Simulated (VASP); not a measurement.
# TiO2 (P2_1/c) in VASP: further runs, part 2 of 2

VASP 6.6.1. Earlier steps stand in the parts before.

## 3. Single point, LDA

INCAR reads:

```
PREC = Accurate
ENCUT = 520
EDIFF = 1E-6
ISMEAR = 0
SIGMA = 0.01
LREAL = False
LASPH = True
NELM = 80
ALGO = Normal
ISIF = 2
LWAVE = False
LCHARG = False
GGA = CA
NBANDS = 60
LUSENCCL = False
```

KPOINTS reads:

```
Automatic mesh
0
Gamma
  4 4 4
```

POSCAR reads:

```
TiO2
1.0
    4.8126997814      0.0000000000      0.0000000000
    0.0000000000      4.8718844600      0.0000000000
   -0.8628854487      0.0000000000      4.9665942755
Ti O
4 8
Direct
    0.2774352600      0.4471916400      0.7131482700
    0.7225647400      0.9471916400      0.7868517300
    0.7225647400      0.5528083600      0.2868517300
    0.2774352600      0.0528083600      0.2131482700
    0.4453609900      0.7423682600      0.9667718600
    0.5546390100      0.2423682600      0.5332281400
    0.5546390100      0.2576317400      0.0332281400
    0.4453609900      0.7576317400      0.4667718600
    0.0638382200      0.3230344800      0.3515567400
    0.9361617800      0.8230344800      0.1484432600
    0.9361617800      0.6769655200      0.6484432600
    0.0638382200      0.1769655200      0.8515567400
```

Potentials or basis: VASP PAW LDA potentials, release 64 (Ti_sv, O).

Launch:

```sh
cat potpaw_LDA.64/Ti_sv/POTCAR potpaw_LDA.64/O/POTCAR > POTCAR
mpirun -np 1 vasp_std > vasp.out
```

OUTCAR:

```text
PREC = Accurate
   ENCUT = 520
   EDIFF = 1E-6
   ISMEAR = 0
   LREAL = False
   LASPH = True
   NELM = 80
   ISIF = 2
   GGA = CA

 ion  position               nearest neighbor table
   1  0.277  0.447  0.713-  12 1.88  11 1.97   5 2.00   6 2.00   9 2.03   7 2.12   8 2.20
   2  0.723  0.947  0.787-  11 1.88  12 1.97   6 2.00   5 2.00  10 2.03   8 2.12   7 2.20
   3  0.723  0.553  0.287-  10 1.88   9 1.97   7 2.00   8 2.00  11 2.03   5 2.12   6 2.20
   4  0.277  0.053  0.213-   9 1.88  10 1.97   8 2.00   7 2.00  12 2.03   6 2.12   5 2.20
   5  0.445  0.742  0.967-   1 2.00   2 2.00   3 2.12   4 2.20
   6  0.555  0.242  0.533-   2 2.00   1 2.00   4 2.12   3 2.20
   7  0.555  0.258  0.033-   3 2.00   4 2.00   1 2.12   2 2.20
   8  0.445  0.758  0.467-   4 2.00   3 2.00   2 2.12   1 2.20
   9  0.064  0.323  0.352-   4 1.88   3 1.97   1 2.03
  10  0.936  0.823  0.148-   3 1.88   4 1.97   2 2.03
  11  0.936  0.677  0.648-   2 1.88   1 1.97   3 2.03
  12  0.064  0.177  0.852-   1 1.88   2 1.97   4 2.03

  LATTYP: Found a simple monoclinic cell.
 ALAT       =     4.8126997814
 B/A-ratio  =     1.0122976045
 C/A-ratio  =     1.0474359860
[... 1721 lines left out ...]
     60       9.9327      0.00000

 [... further k-points ...]

------------------------ aborting loop because EDIFF is reached ----------------------------------------

  FORCE on cell =-STRESS in cart. coord.  units (eV):
  Direction    XX          YY          ZZ          XY          YZ          ZX
  --------------------------------------------------------------------------------------
  -------------------------------------------------------------------------------------
  Total       -6.8133030     -6.7701297     -6.6981581      0.0000000      0.0000000     -0.5375355
  in kB      -93.7397630    -93.1457702    -92.1555596      0.0000000      0.0000000     -7.3955974
  external PRESSURE =     -93.0136976 kB  Pullay stress =       0.0000000 kB

 VOLUME and BASIS-vectors are now :
 -----------------------------------------------------------------------------
  energy-cutoff  :      520.00
  volume of cell :      116.45
      direct lattice vectors                 reciprocal lattice vectors
     4.812699781  0.000000000  0.000000000     0.207783582 -0.000000000  0.036099874
     0.000000000  4.871884460  0.000000000     0.000000000  0.205259383 -0.000000000
    -0.862885449  0.000000000  4.966594276     0.000000000  0.000000000  0.201345217

 POSITION                                       TOTAL-FORCE (eV/Angst)
 -----------------------------------------------------------------------------------
      0.71985      2.17867      3.54192        -0.007198     -0.110599      0.039577
      2.79852      4.61461      3.90797         0.007198     -0.110599     -0.039577
      3.22997      2.69322      1.42468         0.007198      0.110599     -0.039577
      1.15129      0.25728      1.05862        -0.007198      0.110599      0.039577
      1.30918      3.61673      4.80156         0.091660     -0.036629     -0.005493
      2.20920      1.18079      2.64833        -0.091660     -0.036629      0.005493
      2.64064      1.25515      0.16503        -0.091660      0.036629      0.005493
      1.74062      3.69109      2.31827         0.091660      0.036629     -0.005493
      0.00388      1.57379      1.74604         0.026633      0.011190     -0.000093
      4.37738      4.00973      0.73726        -0.026633      0.011190      0.000093
      3.94593      3.29810      3.22055        -0.026633     -0.011190      0.000093
     -0.42756      0.86216      4.22934         0.026633     -0.011190     -0.000093
 -----------------------------------------------------------------------------------
    total drift:                                0.000000      0.000000     -0.000000

  FREE ENERGIE OF THE ION-ELECTRON SYSTEM (eV)
  ---------------------------------------------------
  free  energy   TOTEN  =      -117.5814844663 eV

  energy  without entropy=     -117.5814844663  energy(sigma->0) =     -117.58148447
```

OSZICAR:

```text
N       E                     dE             d eps       ncg     rms          rms(c)
DAV:   1     0.149617975997E+04    0.14962E+04   -0.47510E+04  3600   0.193E+03
DAV:   2     0.159304733635E+03   -0.13369E+04   -0.12646E+04  3628   0.601E+02
DAV:   3    -0.130305447567E+03   -0.28961E+03   -0.28040E+03  4540   0.241E+02
DAV:   4    -0.150879404898E+03   -0.20574E+02   -0.20519E+02  5304   0.695E+01
DAV:   5    -0.151931242460E+03   -0.10518E+01   -0.10514E+01  5456   0.132E+01    0.432E+01
DAV:   6    -0.119690333909E+03    0.32241E+02   -0.21435E+02  5076   0.979E+01    0.187E+01
DAV:   7    -0.118371638059E+03    0.13187E+01   -0.42674E+01  5080   0.377E+01    0.114E+01
DAV:   8    -0.117755824818E+03    0.61581E+00   -0.67620E+00  4916   0.180E+01    0.478E+00
DAV:   9    -0.117575576227E+03    0.18025E+00   -0.14212E+00  5452   0.723E+00    0.141E+00
DAV:  10    -0.117582833525E+03   -0.72573E-02   -0.15090E-01  4828   0.276E+00    0.391E-01
DAV:  11    -0.117581481879E+03    0.13516E-02   -0.19691E-02  5060   0.101E+00    0.133E-01
DAV:  12    -0.117581594340E+03   -0.11246E-03   -0.17855E-03  5004   0.223E-01    0.876E-02
DAV:  13    -0.117581517810E+03    0.76530E-04   -0.10516E-03  5216   0.165E-01    0.463E-02
DAV:  14    -0.117581483424E+03    0.34385E-04   -0.18851E-04  5004   0.882E-02    0.692E-03
DAV:  15    -0.117581484821E+03   -0.13967E-05   -0.22239E-05  4464   0.215E-02    0.591E-03
DAV:  16    -0.117581484466E+03    0.35469E-06   -0.27213E-06  3040   0.113E-02
   1 F= -.11758148E+03 E0= -.11758148E+03  d E =-.277807E-30
```

Run time: 54 s. Hardware: 1 × NVIDIA H100 80GB with 1 thread of AMD EPYC 7R13 (Zen 3), shared host; peak memory 1.3 GiB.

What came out:

```
Free energy            : -117.5815 eV
Pressure               : -9.3 GPa
Largest force          : 0.118 eV/Å
Band gap on the k mesh : 2.19 eV (least direct gap 2.26 eV)
```

Forces on the atoms (eV/Å):
```
Ti  -0.007 -0.111  0.040
Ti   0.007 -0.111 -0.040
Ti   0.007  0.111 -0.040
Ti  -0.007  0.111  0.040
O    0.092 -0.037 -0.005
O   -0.092 -0.037  0.005
O   -0.092  0.037  0.005
O    0.092  0.037 -0.005
O    0.027  0.011  0.000
O   -0.027  0.011  0.000
O   -0.027 -0.011  0.000
O    0.027 -0.011  0.000
```

Stress tensor (GPa, compression positive):
```
-9.37  0.00 -0.74
 0.00 -9.31  0.00
-0.74  0.00 -9.22
```

Levels at points of the mesh, in eV from the valence-band top:
```csv
k point,band 44,band 45,band 46,band 47,band 48,band 49,band 50,band 51,band 52,band 53
"(0.00, 0.00, 0.00)",-1.09,-0.67,-0.56,-0.01,0.00,2.34,2.44,2.82,2.94,3.11
"(0.50, 0.00, 0.00)",-0.88,-0.84,-0.74,-0.51,-0.07,2.19,2.78,2.78,2.92,3.34
"(0.00, 0.50, 0.00)",-1.30,-0.95,-0.95,-0.37,-0.37,2.74,2.74,3.10,3.10,3.19
"(0.50, 0.50, 0.00)",-1.68,-0.97,-0.97,-0.75,-0.75,2.61,2.61,2.88,2.88,3.17
"(0.00, 0.00, 0.50)",-1.30,-1.09,-1.09,-0.41,-0.41,2.56,2.56,2.77,2.77,3.36
"(0.50, 0.00, 0.50)",-1.36,-1.09,-1.09,-0.64,-0.64,2.27,2.27,3.20,3.20,3.31
"(0.00, 0.50, 0.50)",-1.16,-1.13,-1.13,-0.85,-0.85,2.59,2.59,2.71,2.71,3.31
"(0.50, 0.50, 0.50)",-1.44,-1.19,-1.19,-0.93,-0.93,2.45,2.45,2.81,2.81,3.22
```

Caveat: the cell stands under tension. A k mesh can miss the band edges.

## 4. Single point, HF

POSCAR is that of step 3.

INCAR.step1 reads:

```
ALGO = Normal
EDIFF = 1E-5
ENCUT = 520
GGA = PE
ISIF = 2
ISMEAR = 0
LASPH = T
LREAL = F
LUSENCCL = F
LWAVE = T
NBANDS = 60
NELM = 60
PREC = Accurate
SIGMA = 0.01
```

INCAR.step2 reads:

```
AEXX = 1.0
AGGAC = 0.0
ALDAC = 0.0
ALGO = Normal
EDIFF = 1E-6
ENCUT = 520
GGA = PE
ISIF = 2
ISMEAR = 0
ISTART = 1
LASPH = T
LCHARG = T
LELF = T
LHFCALC = T
LREAL = F
LUSENCCL = F
LVHAR = T
LWAVE = F
NBANDS = 60
NELM = 60
PREC = Accurate
PRECFOCK = Fast
SIGMA = 0.01
```

KPOINTS reads:

```
k-points
0
Gamma
  2 2 2
```

Potentials or basis: VASP PAW PBE potentials, release 64 (Ti_sv, O).

Launch:

```sh
cat potpaw_PBE.64/Ti_sv/POTCAR potpaw_PBE.64/O/POTCAR > POTCAR
cp INCAR.step1 INCAR
mpirun -np 1 vasp_std > vasp.out
cp INCAR.step2 INCAR
mpirun -np 1 vasp_std > vasp.out
```

OUTCAR:

```text
AEXX = 1.0
   EDIFF = 1E-6
   ENCUT = 520
   GGA = PE
   ISIF = 2
   ISMEAR = 0
   ISTART = 1
   LASPH = T
   LHFCALC = T
   LREAL = F
   NELM = 60
   PREC = Accurate
   PRECFOCK = Fast

 ion  position               nearest neighbor table
   1  0.277  0.447  0.713-  12 1.88  11 1.97   5 2.00   6 2.00   9 2.03   7 2.12   8 2.20
   2  0.723  0.947  0.787-  11 1.88  12 1.97   6 2.00   5 2.00  10 2.03   8 2.12   7 2.20
   3  0.723  0.553  0.287-  10 1.88   9 1.97   7 2.00   8 2.00  11 2.03   5 2.12   6 2.20
   4  0.277  0.053  0.213-   9 1.88  10 1.97   8 2.00   7 2.00  12 2.03   6 2.12   5 2.20
[... 731 lines left out ...]
 -----------------------------------------------------------------------------
  energy-cutoff  :      520.00
  volume of cell :      116.45
      direct lattice vectors                 reciprocal lattice vectors
     4.812699781  0.000000000  0.000000000     0.207783582 -0.000000000  0.036099874
     0.000000000  4.871884460  0.000000000     0.000000000  0.205259383 -0.000000000
    -0.862885449  0.000000000  4.966594276     0.000000000  0.000000000  0.201345217

 POSITION                                       TOTAL-FORCE (eV/Angst)
 -----------------------------------------------------------------------------------
      0.71985      2.17867      3.54192        -0.761419      0.258293     -0.522814
      2.79852      4.61461      3.90797         0.761419      0.258293      0.522814
      3.22997      2.69322      1.42468         0.761419     -0.258293      0.522814
      1.15129      0.25728      1.05862        -0.761419     -0.258293     -0.522814
      1.30918      3.61673      4.80156         0.354206     -0.074298     -0.114382
      2.20920      1.18079      2.64833        -0.354206     -0.074298      0.114382
      2.64064      1.25515      0.16503        -0.354206      0.074298      0.114382
      1.74062      3.69109      2.31827         0.354206      0.074298     -0.114382
      0.00388      1.57379      1.74604         0.294767      0.023713      0.217131
      4.37738      4.00973      0.73726        -0.294767      0.023713     -0.217131
      3.94593      3.29810      3.22055        -0.294767     -0.023713     -0.217131
     -0.42756      0.86216      4.22934         0.294767     -0.023713      0.217131
 -----------------------------------------------------------------------------------
    total drift:                               -0.000088      0.000012      0.000013

  FREE ENERGIE OF THE ION-ELECTRON SYSTEM (eV)
  ---------------------------------------------------
  free  energy   TOTEN  =      -236.6368073509 eV

  energy  without entropy=     -236.6368073509  energy(sigma->0) =     -236.63680735
```

OUTCAR.step1:

```text
EDIFF = 1E-5
   ENCUT = 520
   GGA = PE
   ISIF = 2
[... 752 lines left out ...]
      0.00388      1.57379      1.74604        -0.016579     -0.014007     -0.055749
      4.37738      4.00973      0.73726         0.016579     -0.014007      0.055749
      3.94593      3.29810      3.22055         0.016579      0.014007      0.055749
     -0.42756      0.86216      4.22934        -0.016579      0.014007     -0.055749
 -----------------------------------------------------------------------------------
    total drift:                                0.000000      0.000000     -0.000000

  FREE ENERGIE OF THE ION-ELECTRON SYSTEM (eV)
  ---------------------------------------------------
  free  energy   TOTEN  =      -106.8944375495 eV

  energy  without entropy=     -106.8944375495  energy(sigma->0) =     -106.89443755
```

Wall time 2.4 min (1 × NVIDIA H100 80GB with 1 thread of AMD EPYC 7R13 (Zen 3), shared host); peak memory 1.3 GiB.

What came out:

```yaml
Free_energy: -236.6368 eV
Pressure: -4.8 GPa
Largest_force: 0.959 eV/Å
Band_gap_on_the_k_mesh: 12.90 eV (least direct gap 13.00 eV)
```

Forces in eV/Å, atoms in the order of the input:
```
Ti  -0.761  0.258 -0.523
Ti   0.761  0.258  0.523
Ti   0.761 -0.258  0.523
Ti  -0.761 -0.258 -0.523
O    0.354 -0.074 -0.114
O   -0.354 -0.074  0.114
O   -0.354  0.074  0.114
O    0.354  0.074 -0.114
O    0.295  0.024  0.217
O   -0.295  0.024 -0.217
O   -0.295 -0.024 -0.217
O    0.295 -0.024  0.217
```

Stress tensor (GPa, compression positive):
```
-5.32  0.00 -0.29
 0.00 -4.84  0.00
-0.29  0.00 -4.13
```

Levels at points of the mesh, in eV from the valence-band top:
| k point | band 46 | band 47 | band 48 | band 49 | band 50 | band 51 |
| --- | --- | --- | --- | --- | --- | --- |
| (0.00, 0.00, 0.00) | -0.49 | 0.00 | 0.00 | 13.10 | 13.41 | 13.85 |
| (0.50, 0.00, 0.00) | -0.70 | -0.61 | -0.10 | 12.90 | 13.66 | 13.77 |
| (0.00, 0.50, 0.00) | -1.03 | -0.52 | -0.52 | 13.71 | 13.71 | 14.12 |
| (0.50, 0.50, 0.00) | -1.24 | -0.86 | -0.86 | 13.47 | 13.47 | 13.61 |
| (0.00, 0.00, 0.50) | -1.31 | -0.54 | -0.54 | 13.49 | 13.49 | 13.64 |
| (0.50, 0.00, 0.50) | -1.33 | -0.79 | -0.79 | 13.03 | 13.03 | 14.11 |
| (0.00, 0.50, 0.50) | -1.42 | -0.93 | -0.93 | 13.49 | 13.49 | 13.70 |
| (0.50, 0.50, 0.50) | -1.57 | -1.07 | -1.07 | 13.21 | 13.21 | 13.73 |

Caveat: the k points lie up to 0.66 Å⁻¹ apart; the PAW data sets were made with another functional, which shifts forces and pressure a little. A k mesh can miss the band edges.

## 5. The runs side by side

| level | potentials or basis | k mesh | grid for exact exchange (PRECFOCK) | share of exact exchange | gap on the mesh (eV) | pressure (GPa) | largest force (eV/Å) |
| --- | --- | --- | --- | --- | --- | --- | --- |
| r2SCAN | VASP PAW PBE potentials, release 64 (Ti_sv, O) | 2 × 2 × 2 | - | - | 2.67 | 0.1 | 0.07 |
| LDA | VASP PAW LDA potentials, release 64 (Ti_sv, O) | 4 × 4 × 4 | - | - | 2.19 | -9.3 | 0.12 |
| HF | VASP PAW PBE potentials, release 64 (Ti_sv, O) | 2 × 2 × 2 | Fast | 1 | 12.90 | -4.8 | 0.96 |

Alike in all rows: task single point; no spin polarisation; cell as given; cutoff (eV) 520; smearing gaussian 0.01 eV.

Caveats: some runs use coarse meshes; the PAW data sets were made with another functional, which shifts forces and pressure a little (at least some runs); the cell stands under tension (at least some runs).

Absolute energies hang on the potentials; compare differences alone.
